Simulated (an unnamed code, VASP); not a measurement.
**Cross-check of MgBr2 between VASP and the unnamed code**

One calculation is typed for both programs; each brings its own data sets and cutoff. How far apart do they land?

Program: the unnamed code. Level of theory: plane waves, with VASP 6.6.1 beside it; single point at LDA. Results are calculated unless marked as measured.

The database entry behind the starting cell has ideal inner coordinates that were not refined, so it need not match the best structure at ambient conditions.

## Step 1: Starting point

Symmetry: P-3m1, No. 164, trigonal system. The conventional cell has a = 3.810 Å, b = 3.810 Å, c = 6.260 Å, α = 90.00°, β = 90.00°, γ = 120.00°. Nearest to Br lie 3 Mg at 2.70 Å. Mg has 6 Br at 2.70 Å nearest. Farther neighbours and most contacts between anions are not listed.

## Step 2: VASP: single point, LDA

A single point gives forces, pressure and levels at one fixed geometry, so differences don't come from the geometry; what else differs is listed under the comparison.

Lines of VASP's logs that name or quote its potential files are left out.

INCAR reads:

```
SYSTEM = MgBr2
PREC = Accurate
ENCUT = 400
EDIFF = 1E-07
NELM = 100
ISMEAR = 0
SIGMA = 0.01
LREAL = .FALSE.
ALGO = Normal
GGA = CA
NBANDS = 14
LORBIT = 11
LWAVE = .FALSE.
LCHARG = .FALSE.
KPAR = 2
```

POSCAR reads:

```
MgBr2
1.0
    3.8100000000      0.0000000000      0.0000000000
   -1.9050000000      3.2995567884      0.0000000000
    0.0000000000      0.0000000000      6.2600000000
Br Mg
2 1
Direct
    0.6666666667      0.3333333333      0.7500000000
    0.3333333333      0.6666666667      0.2500000000
    0.0000000000      0.0000000000      0.0000000000
```

KPOINTS reads:

```
Automatic mesh
0
Gamma
6 6 3
0 0 0
```

PAW data sets: Br and Mg (PBE family, release 64).

The run is started by

```
$ mpirun -np 2 vasp_std
```

Numbers of over 12 decimals in the logs are rounded to 6 here.

Output:

```text
[banner, memory and clock lines left out]
running    2 mpi-ranks, on    1 nodes
 distrk:  each k-point on    1 cores,    2 groups
 distr:  one band on    1 cores,    1 groups

 POSCAR found type information on POSCAR BrMg
 POSCAR found :  2 types and       3 ions
|                                                                             |
|               ----> ADVICE to this user running VASP <----                  |
|                                                                             |
|     You enforced a specific xc type in the INCAR file but a different       |
|     [... a line on the potential file left out ...]
|     I HOPE YOU KNOW WHAT YOU ARE DOING!                                     |
|                                                                             |

 LDA part: xc-table for (Slater(with rela. corr.)+CA(PZ))
 , standard interpolation
 POSCAR, INCAR and KPOINTS ok, starting setup
 FFT: planning ... GRIDC
 FFT: planning ... GRID_SOFT
 FFT: planning ... GRID
 WAVECAR not read
 entering main loop
       N       E                     dE             d eps       ncg     rms          rms(c)
DAV:   1     0.780426434285E+02    0.78043E+02   -0.56256E+03   476   0.760E+02
DAV:   2    -0.452894559882E+01   -0.82572E+02   -0.75762E+02   678   0.148E+02
DAV:   3    -0.107981907992E+02   -0.62692E+01   -0.62439E+01   620   0.476E+01
DAV:   4    -0.108552057195E+02   -0.57015E-01   -0.57008E-01   548   0.551E+00
DAV:   5    -0.108557155671E+02   -0.50985E-03   -0.50983E-03   644   0.525E-01    0.420E+00
DAV:   6    -0.106512214297E+02    0.20449E+00   -0.21602E-01   524   0.254E+00    0.249E+00
DAV:   7    -0.106142793291E+02    0.36942E-01   -0.99563E-02   554   0.169E+00    0.830E-01
DAV:   8    -0.106114494309E+02    0.28299E-02   -0.69242E-03   554   0.509E-01    0.582E-02
DAV:   9    -0.106113834341E+02    0.65997E-04   -0.37950E-04   602   0.149E-01    0.593E-02
DAV:  10    -0.106113790561E+02    0.43780E-05   -0.29133E-05   566   0.346E-02    0.269E-02
DAV:  11    -0.106113781459E+02    0.91017E-06   -0.47813E-06   584   0.137E-02    0.567E-03
DAV:  12    -0.106113778719E+02    0.27405E-06   -0.11032E-06   566   0.656E-03    0.345E-03
DAV:  13    -0.106113778711E+02    0.81980E-09   -0.43232E-08   388   0.133E-03
   1 F= -.10611378E+02 E0= -.10611378E+02  d E =-.843117E-57
```

Hardware: 2 MPI ranks of Intel Xeon 6975P-C (Granite Rapids), shared host.

Parts of OUTCAR (step 2):

```text
ion  position               nearest neighbor table
   1  0.667  0.333  0.750-   3 2.70   3 2.70   3 2.70
   2  0.333  0.667  0.250-   3 2.70   3 2.70   3 2.70
   3  0.000  0.000  0.000-   1 2.70   2 2.70   2 2.70   1 2.70   1 2.70   2 2.70

  LATTYP: Found a hexagonal cell.
 ALAT       =     3.8100000000
 C/A-ratio  =     1.6430446194

 Subroutine GETGRP returns: Found 12 space group operations
 (whereof 12 operations were pure point group operations)

The static configuration has the point symmetry D_3d.

 Found     17 irreducible k-points:

   k-points           NKPTS =     17   k-points in BZ     NKDIM =     17   number of bands    NBANDS=     14

   dimension x,y,z NGX =    28 NGY =   28 NGZ =   42
   dimension x,y,z NGXF=    56 NGYF=   56 NGZF=   84

   ENCUT  =  400.0 eV  29.40 Ry    5.42 a.u.   6.21  6.21 10.21*2*pi/ulx,y,z

   NELECT =      16.0000    total number of electrons

 k-points in reciprocal lattice and weights: Automatic mesh
   0.00000000  0.00000000  0.00000000       0.009
   0.16666667  0.00000000  0.00000000       0.056
   0.33333333  0.00000000  0.00000000       0.056
   0.50000000  0.00000000  0.00000000       0.028
   0.16666667  0.16666667  0.00000000       0.056
   0.33333333  0.16666667  0.00000000       0.111
   0.33333333  0.33333333  0.00000000       0.019
   0.00000000  0.00000000  0.33333333       0.019
   0.16666667  0.00000000  0.33333333       0.056
[...]
-0.16666667  0.50000000  0.33333333       0.111
   0.33333333  0.33333333  0.33333333       0.037

 average (electrostatic) potential at core
       1 -63.6372       2 -63.6372       3 -39.3569

 E-fermi :   0.2412

 k-point     1 :       0.0000    0.0000    0.0000
  band No.  band energies     occupation
    ...
      4      -0.3162      2.00000
      5      -0.3162      2.00000
      6       0.0763      2.00000
      7       0.0763      2.00000
      8       0.1309      2.00000
      9       4.0802      0.00000
     10       5.8923      0.00000
     11       8.9666      0.00000
     12       8.9666      0.00000
     13       9.5298      0.00000
    ...

 k-point     2 :       0.1667    0.0000    0.0000
  band No.  band energies     occupation
    ...
      4      -1.2399      2.00000
      5      -0.8033      2.00000
      6      -0.5769      2.00000
      7       0.0001      2.00000
      8       0.0236      2.00000
      9       5.1462      0.00000
     10       6.7828      0.00000
     11       7.8586      0.00000
     12       9.0512      0.00000
     13       9.2747      0.00000
    ...

 k-point     3 :       0.3333    0.0000    0.0000
  band No.  band energies     occupation
    ...
      4      -2.4187      2.00000
      5      -1.8536      2.00000
      6      -0.9789      2.00000
      7      -0.3599      2.00000
      8      -0.2085      2.00000
      9       5.7337      0.00000
     10       6.5037      0.00000
     11       7.3018      0.00000
     12       9.1024      0.00000
     13       9.1374      0.00000
    ...

  Total       -1.1203271     -1.1203271     -1.6339816      0.0000000      0.0000000      0.0000000
  in kB      -22.8086995    -22.8086995    -33.2661721      0.0000000      0.0000000      0.0000000
  external PRESSURE =     -26.2945237 kB  Pullay stress =       0.0000000 kB

  energy-cutoff  :      400.00
  volume of cell :       78.70
      direct lattice vectors                 reciprocal lattice vectors
     3.810000000  0.000000000  0.000000000     0.262467192  0.151535504  0.000000000
    -1.905000000  3.299556788  0.000000000     0.000000000  0.303071007  0.000000000
     0.000000000  0.000000000  6.260000000     0.000000000  0.000000000  0.159744409

 POSITION                                       TOTAL-FORCE (eV/Angst)
 -----------------------------------------------------------------------------------
      1.90500      1.09985      4.69500        -0.000000      0.000000      0.483468
     -0.00000      2.19970      1.56500         0.000000     -0.000000     -0.483468
      0.00000      0.00000      0.00000         0.000000      0.000000      0.000000
 -----------------------------------------------------------------------------------
    total drift:                                0.000000     -0.000000     -0.000000

  FREE ENERGIE OF THE ION-ELECTRON SYSTEM (eV)
  ---------------------------------------------------
  free  energy   TOTEN  =       -10.6113778711 eV

  energy  without entropy=      -10.6113778711  energy(sigma->0) =      -10.61137787

 total charge
# of ion       s       p       d       tot
------------------------------------------
    1        1.602   3.242   0.012   4.856
    2        1.602   3.242   0.012   4.856
    3        0.136   0.119   0.035   0.291
--------------------------------------------------
tot          3.341   6.603   0.059  10.003

[... 3 further parts left out ...]
```

The run ends at a pressure of -2.63 GPa, with forces up to 0.48 eV/Å.

## Step 3: unnamed code: single point, LDA

The unnamed code runs on its default PAW (the set named soft_2) files.

The same cell, functional (in two slightly different forms), mesh and smearing now go to the unnamed code, which takes its cutoff from its data sets.

input.yaml reads:

```yaml
crystal:
  lattice:
    - [3.81, 0.0, 0.0]
    - [-1.905, 3.2995567884, 0.0]
    - [0.0, 0.0, 6.26]
  atoms:
    - { symbol: Br, position: [0.6666666667, 0.3333333333, 0.75] }
    - { symbol: Br, position: [0.3333333333, 0.6666666667, 0.25] }
    - { symbol: Mg, position: [0.0, 0.0, 0.0] }
hamiltonian:
  xc: lda
  pseudopotentials: { kind: paw }
kpoints:
  mp_grid: { grid: [6, 6, 3] }
scf:
  occupations: { method: gaussian, width: 0.01 }
  n_extra_bands: 4
output:
  forces: true
  stress: true
  eigenvalues: true
```

The run is started by

```
$ dft run input.yaml --threads 2 --pin off --max-ram 4608MiB --backend cpu --events-out ev --progress --plain --runs-dir out
```

Output:

```text
scf.n_extra_bands = 4 over 12 filled bands (N_el = 24.0): the run solves 16 bands
Engine: dft, aarch64-unknown-linux-gnu
Pseudopotentials: kind: paw
Pseudopotential: Br, paw, valence charge 7, recommended cutoff 420 eV (normal), Br.paw
Pseudopotential: Mg, paw, valence charge 10, recommended cutoff 420 eV (normal), Mg.paw
Functional definition: SPW92
  exchange = slater_x
  correlation = pw_c
Crystal: 3 atoms, lattice volume = 78.696 Å³
Basis set: ecut = 420 eV, 1521 PW (Γ)
Bands: 16, of which v1, the nominal top of the filled ones, is band 12 counted from 1 (11 counted from 0)
Symmetry: 12 space group operations
Space group: P-3m1 (ITA 164), of the structure as read, at distance tolerance 4.3e-5 Å
k-points: 17 of 108
Non-local potential: Br, projectors of the file, l = 0: 2, l = 1: 2, l = 2: 2
Non-local potential: Mg, projectors of the file, l = 0: 3, l = 1: 2, l = 2: 1
PAW form: soft (Blöchl's): semilocal exchange-correlation on the pseudo side does not see the compensation charge
PAW frozen core: Br, regenerated for the run's functional, and the local potential with it (the file was generated under x = pbe(κ = 0.804, μ = 0.219515), c = pbe(β = 0.066725))
PAW frozen core: Mg, regenerated for the run's functional, and the local potential with it (the file was generated under x = pbe(κ = 0.804, μ = 0.219515), c = pbe(β = 0.066725))
PAW one-centre angular grid: Br, 110 points (default); XC on 64 Gauss nodes
PAW one-centre angular grid: Mg, 110 points (default); XC on 64 Gauss nodes
Initial density: superposition of atomic densities (neutral atoms: chi_scale 0, normalization atom), corrected by the library's trained network
Initial wavefunctions: pseudopotential atomic-orbital guess
Functional: x = slater, c = lda
SCF iter   1: F=—  HF=-7293.802057 eV  |F-HF|=—  |Δ(HF+E_count)|=         —  Δρ=4.89e-3  dr2=8.66e-3  ethr=1.77e-3  ⟨swp⟩=8.2  Hψ=1644  notcnv=0
preconditioner: auto → Resta (q_TF=auto, 2.238 Å⁻¹)  ε∞=3.1  [insulator: Δε(μ)=3.920 eV  Ē_g=11.624 eV  σ=0.010 eV  W_gap=1.00  n_scr=22 (ndim 8)  ℏωp=16.7 eV  f_vac=0.025  D(μ)=0.00/eV (n_scr^D=0)  ε∞_Penn≈3.1]
SCF iter   2: F=—  HF=-7293.797646 eV  |F-HF|=—  |Δ(HF+E_count)|=   4.41e-3  Δρ=2.34e-3  dr2=2.69e-3  ethr=3.61e-5  ⟨swp⟩=2.0  Hψ=679  notcnv=0
SCF iter   3: F=—  HF=-7293.796982 eV  |F-HF|=—  |Δ(HF+E_count)|=   6.64e-4  Δρ=5.00e-4  dr2=1.61e-4  ethr=1.12e-5  ⟨swp⟩=2.6  Hψ=499  notcnv=0
SCF iter   4: F=—  HF=-7293.796967 eV  |F-HF|=—  |Δ(HF+E_count)|=   1.47e-5  Δρ=7.11e-5  dr2=4.99e-6  ethr=6.71e-7  ⟨swp⟩=1.4  Hψ=332  notcnv=0
SCF iter   5: F=—  HF=-7293.796968 eV  |F-HF|=—  |Δ(HF+E_count)|=   7.60e-7  Δρ=2.09e-5  dr2=5.04e-7  ethr=2.08e-8  ⟨swp⟩=2.0  Hψ=372  notcnv=0
SCF iter   6: F=-7293.796968 eV  HF=-7293.796968 eV  |F-HF|=6.02e-9  |Δ(HF+E_count)|=   2.68e-7  Δρ=3.81e-6  dr2=1.61e-8  ethr=4.17e-10  ⟨swp⟩=6.1  Hψ=1327  notcnv=0
SCF 1 converged in 6 iterations: F = -7293.796968 eV  dr2 = 1.61e-8
  greatest PAW one-centre occupation: 1.000 electrons in one spin orbital (limit 2), on the Mg atom at site 2 (counted from 0), in its partial waves of l = 0
SCF converged after 6 iterations
Free energy (F): -7293.796968 eV
Harris-Foulkes:  -7293.796968 eV  (|F-HF|=6.02e-9)
Internal energy: -7293.796968 eV  (E = F + TS)
E sigma→0 (E₀):  -7293.796968 eV
Fermi energy:    4.580377 eV
--- Per-component energies (eV) ---
  E_band       = -403.459987
  E_kinetic    = 344.484376
  E_local      = -2333.423704  (includes V_loc(G=0)·N_el)
  E_nonlocal   = 239.801853
  E_hartree    = 823.859983
  E_xc         = -551.862174
  E_vxc        = -247.934041  (∫ρ·V_xc dr)
  E_paw        = -4593.248527  (= ΣΔE_a)
  E_vpaw       = -54.108741  (= ΣTr[D̂ρ^β])
  E_aug_tail   = -0.000005  (compensation charges beyond the density's cutoff)
  E_ewald      = -1223.972271
  E_core_change = 0.563502  (= ΣΔE_core)
  E_smearing   = -0.000000  (= −TS)
  E_closure    = 0.000000  (closes the sum)
  Σ components = -7293.796968   (vs F -7293.796968, Δ=0.00e0)
--- Forces (eV/Å), atoms counted from 1 ---
  atom   1  Br     0.00000000    -0.00000000     0.49360576
  atom   2  Br    -0.00000000     0.00000000    -0.49360576
  atom   3  Mg    -0.00000000    -0.00000000     0.00000000
  max |Σ_I F_I| component: 5.55e-17 eV/Å
--- Stress (GPa, compression-positive) ---
       -2.275880       0.000000       0.000000
        0.000000      -2.275880       0.000000
        0.000000       0.000000      -3.323827
  P = ⅓ Tr σ = -2.6252 GPa (-26.252 kbar)
--- Band table (eV; the first three rows and the last of 17) ---
  k-point 0: bands = [... 8 lower, 2.1712, 2.5613, 2.5613, 2.6151, 6.5457, 8.3827, 11.4643, 11.4643]
  k-point 1: bands = [... 8 lower, 2.2463, 2.2463, 2.4824, 2.4824, 7.5457, 8.4005, 11.3032, 11.3032]
  k-point 2: bands = [... 8 lower, 1.6846, 1.9121, 2.4857, 2.5085, 7.6122, 9.2745, 10.3504, 11.5557]
  k-point 16: bands = [... 8 lower, -0.0468, 0.5578, 1.9163, 1.9163, 8.6360, 9.8359, 9.8359, 11.6827]
```

The job ended after 1.5 s (2 threads of Arm Neoverse N1, shared host; peak memory 0.29 GiB).

The run ends at a pressure of -2.63 GPa, with forces up to 0.49 eV/Å.

## Step 4: Side by side

Known differences besides the PAW data sets themselves: the two LDA forms differ slightly; the data sets hold 24 valence electrons in the unnamed code (default PAW (the set named soft_2) files) and 16 in VASP; the cutoff is 420 eV in the unnamed code and 400 eV in VASP; the unnamed code makes its cores anew for this functional, VASP keeps those of its PBE data sets. Total energies have different zeros and are not compared.

Compared:

```csv
quantity,unnamed code,VASP,difference
pressure (GPa),-2.63,-2.63,0.00
gap on the k mesh (eV),3.931,3.949,-0.019
```

Forces (eV/Å; atoms numbered as in POSCAR):

```
atom       unnamed x, y, z          VASP x, y, z
 Br1   0.000, 0.000, 0.494   0.000, 0.000, 0.483
 Br2  0.000, 0.000, -0.494  0.000, 0.000, -0.483
 Mg3   0.000, 0.000, 0.000   0.000, 0.000, 0.000
```

The forces differ by 4.8 meV/Å r.m.s., which is 2.1 % of the r.m.s. force of 0.23 eV/Å (both taken over all components). The unnamed code's pressure holds a Pulay correction of 0.02 GPa; VASP's holds none.

## Step 5: What came out

```yaml
r_m_s_force_difference_single_point_lda: 2.1 % of the r.m.s. force
```

The r.m.s. force difference is 2.1 % of the r.m.s. force (single point, LDA), within the 3 % picked in this series as the mark of a large difference. How closely two codes agree says nothing of how well the functional describes the real material.

[Lines on the potential files, build, host, timing and source positions are cut from VASP's logs without a mark.]

[Logs are printed without paths, hosts, clocks, repeated set-up lines and the standing remarks that a program may print on its own settings, such as how far it seeks lower states.]

[Hosts, paths, dates, database ids (printed as entryN), source tags and the programs' standing remarks are cut or masked in the printed files.]
